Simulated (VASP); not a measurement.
# Zr3Cu (Pm-3m) in VASP: notebook, part 2 of 2

VASP 6.6.1. The steps go on from the part before.

**5. Single point, r2SCAN**

This run uses another cell than the first one, of 21.24 Å³/atom.

The input, POSCAR:

```
Zr3Cu
1.0
    4.3960810761      0.0000000000      0.0000000000
    0.0000000000      4.3960810761      0.0000000000
    0.0000000000      0.0000000000      4.3960810761
Zr Cu
3 1
Direct
    0.5000000000      0.5000000000      0.0000000000
    0.5000000000      0.0000000000      0.5000000000
    0.0000000000      0.5000000000      0.5000000000
    0.0000000000      0.0000000000      0.0000000000
```

The input, INCAR.step1:

```
PREC = Accurate ; ENCUT = 520
ISMEAR = -1 ; SIGMA = 0.1
LREAL = F ; LASPH = T
NELM = 60 ; NBANDS = 32
GGA = PE ; ALGO = Normal
EDIFF = 1E-4 ; LWAVE = T
LCHARG = F
```

The input, INCAR.step2:

```
PREC = Accurate ; ENCUT = 520
EDIFF = 1E-7 ; ISMEAR = -1
SIGMA = 0.1 ; LREAL = F
LASPH = T ; NELM = 60
ALGO = Normal ; ISIF = 2
LWAVE = F ; LCHARG = F
METAGGA = R2SCAN ; LMIXTAU = T
NBANDS = 32 ; ISTART = 1
```

The input, KPOINTS:

```
Automatic mesh
0
Gamma
  6 6 6
```

Potentials or basis: VASP PAW PBE potentials, release 64 (Zr_sv, Cu).

Started as:

```bash
$ cat potpaw_PBE.64/Zr_sv/POTCAR potpaw_PBE.64/Cu/POTCAR > POTCAR
$ cp INCAR.step1 INCAR
$ mpirun -np 1 vasp_std > vasp.out
$ cp INCAR.step2 INCAR
$ mpirun -np 1 vasp_std > vasp.out
```

OUTCAR:

```text
PREC = Accurate
   ENCUT = 520
   EDIFF = 1E-7
   ISMEAR = -1
   LREAL = F
   LASPH = T
   NELM = 60
   ISIF = 2
   METAGGA = R2SCAN
   ISTART = 1

 ion  position               nearest neighbor table
   1  0.500  0.500  0.000-   2 3.11   3 3.11   4 3.11   2 3.11   3 3.11   2 3.11   4 3.11   2 3.11
                             3 3.11   4 3.11   3 3.11   4 3.11
   2  0.500  0.000  0.500-   1 3.11   3 3.11   4 3.11   1 3.11   4 3.11   1 3.11   3 3.11   1 3.11
                             3 3.11   4 3.11   4 3.11   3 3.11
[... 898 lines left out ...]
  --------------------------------------------------------------------------------------
  -------------------------------------------------------------------------------------
  Total       -2.9484270     -2.9484270     -2.9484270      0.0000000      0.0000000     -0.0000000
  in kB      -55.6037236    -55.6037236    -55.6037236      0.0000000      0.0000000     -0.0000000
  external PRESSURE =     -55.6037236 kB  Pullay stress =       0.0000000 kB

 VOLUME and BASIS-vectors are now :
 -----------------------------------------------------------------------------
  energy-cutoff  :      520.00
  volume of cell :       84.96
      direct lattice vectors                 reciprocal lattice vectors
     4.396081076  0.000000000  0.000000000     0.227475331  0.000000000  0.000000000
     0.000000000  4.396081076  0.000000000     0.000000000  0.227475331  0.000000000
     0.000000000  0.000000000  4.396081076     0.000000000  0.000000000  0.227475331

 POSITION                                       TOTAL-FORCE (eV/Angst)
 -----------------------------------------------------------------------------------
      2.19804      2.19804      0.00000         0.000000      0.000000      0.000000
      2.19804      0.00000      2.19804         0.000000      0.000000      0.000000
      0.00000      2.19804      2.19804         0.000000      0.000000      0.000000
      0.00000      0.00000      0.00000         0.000000      0.000000      0.000000
 -----------------------------------------------------------------------------------
    total drift:                                0.000000      0.000000      0.000000

  FREE ENERGIE OF THE ION-ELECTRON SYSTEM (eV)
  ---------------------------------------------------
  free  energy   TOTEN  =       -78.7938926857 eV

  energy  without entropy=      -78.6259381772  energy(sigma->0) =      -78.70991543
```

OUTCAR.step1:

```text
PREC = Accurate
   ENCUT = 520
   ISMEAR = -1
   LREAL = F
   LASPH = T
[... 924 lines left out ...]
      2.19804      2.19804      0.00000         0.000000      0.000000      0.000000
      2.19804      0.00000      2.19804         0.000000      0.000000      0.000000
      0.00000      2.19804      2.19804         0.000000      0.000000      0.000000
      0.00000      0.00000      0.00000         0.000000      0.000000      0.000000
 -----------------------------------------------------------------------------------
    total drift:                                0.000000      0.000000      0.000000

  FREE ENERGIE OF THE ION-ELECTRON SYSTEM (eV)
  ---------------------------------------------------
  free  energy   TOTEN  =       -29.1793991552 eV

  energy  without entropy=      -29.0107988004  energy(sigma->0) =      -29.09509898
```

OSZICAR.step1:

```text
N       E                     dE             d eps       ncg     rms          rms(c)
DAV:   1     0.553142085062E+03    0.55314E+03   -0.22862E+04  1304   0.165E+03
DAV:   2     0.193576784675E+02   -0.53378E+03   -0.51241E+03  1416   0.471E+02
DAV:   3    -0.264659097257E+02   -0.45824E+02   -0.42775E+02  2072   0.124E+02
DAV:   4    -0.318886054855E+02   -0.54227E+01   -0.53336E+01  2088   0.345E+01
DAV:   5    -0.322571678299E+02   -0.36856E+00   -0.36847E+00  1784   0.726E+00    0.258E+01
DAV:   6    -0.404645538781E+02   -0.82074E+01   -0.13305E+02  1504   0.198E+02    0.182E+01
DAV:   7    -0.303352015448E+02    0.10129E+02   -0.28205E+01  1784   0.420E+01    0.787E+00
DAV:   8    -0.335038271563E+02   -0.31686E+01   -0.24869E+01  1624   0.534E+01    0.345E+01
DAV:   9    -0.292040938896E+02    0.42997E+01   -0.24661E+01  1784   0.558E+01    0.262E+00
DAV:  10    -0.293104978507E+02   -0.10640E+00   -0.79839E-01  1592   0.407E+00    0.261E+00
DAV:  11    -0.292501955288E+02    0.60302E-01   -0.89650E-02  2032   0.302E+00    0.195E+00
DAV:  12    -0.292314832994E+02    0.18712E-01   -0.13760E-02  2064   0.106E+00    0.168E+00
DAV:  13    -0.292043667237E+02    0.27117E-01   -0.14068E-02  1560   0.197E+00    0.119E+00
DAV:  14    -0.291925829849E+02    0.11784E-01   -0.86399E-03  1800   0.118E+00    0.874E-01
DAV:  15    -0.291835597041E+02    0.90233E-02   -0.67898E-03  1560   0.139E+00    0.511E-01
DAV:  16    -0.291798992322E+02    0.36605E-02   -0.61134E-03  1792   0.110E+00    0.209E-01
DAV:  17    -0.291793676677E+02    0.53156E-03   -0.18867E-03  1816   0.492E-01    0.789E-02
DAV:  18    -0.291793991552E+02   -0.31487E-04   -0.23377E-04  1216   0.613E-02
   1 F= -.29179399E+02 E0= -.29095099E+02  d E =-.168600E+00
```

It took 2.3 min on 1 thread of Intel Xeon Platinum 8559C (Emerald Rapids), shared host; peak memory 0.23 GiB.

What came out:

* Free energy: -78.7939 eV
* Pressure: -5.6 GPa
* Band gap on the k mesh: zero (an odd number of electrons rules out a gap without spin polarisation)

Caveat: the cell stands under tension; the PAW data sets were made with another functional, which shifts forces and pressure a little.

**6. Overview**

```tsv
cell	gap on the mesh (eV)	pressure (GPa)
a = 4.283 Å, 4 atoms	none	1.5
a = 4.340 Å, 4 atoms	none	-2.3
a = 4.368 Å, 4 atoms	none	-4.1
a = 4.396 Å, 4 atoms	none	-5.6
```

Alike in all rows: task single point; level r2SCAN; potentials or basis VASP PAW PBE potentials, release 64 (Zr_sv, Cu); no spin polarisation; k mesh 6 × 6 × 6; cutoff (eV) 520; smearing fermi-dirac 0.1 eV.

Caveats: the PAW data sets were made with another functional, which shifts forces and pressure a little; the cell stands under tension (at least some runs).

Absolute energies hang on the potentials; compare differences alone.
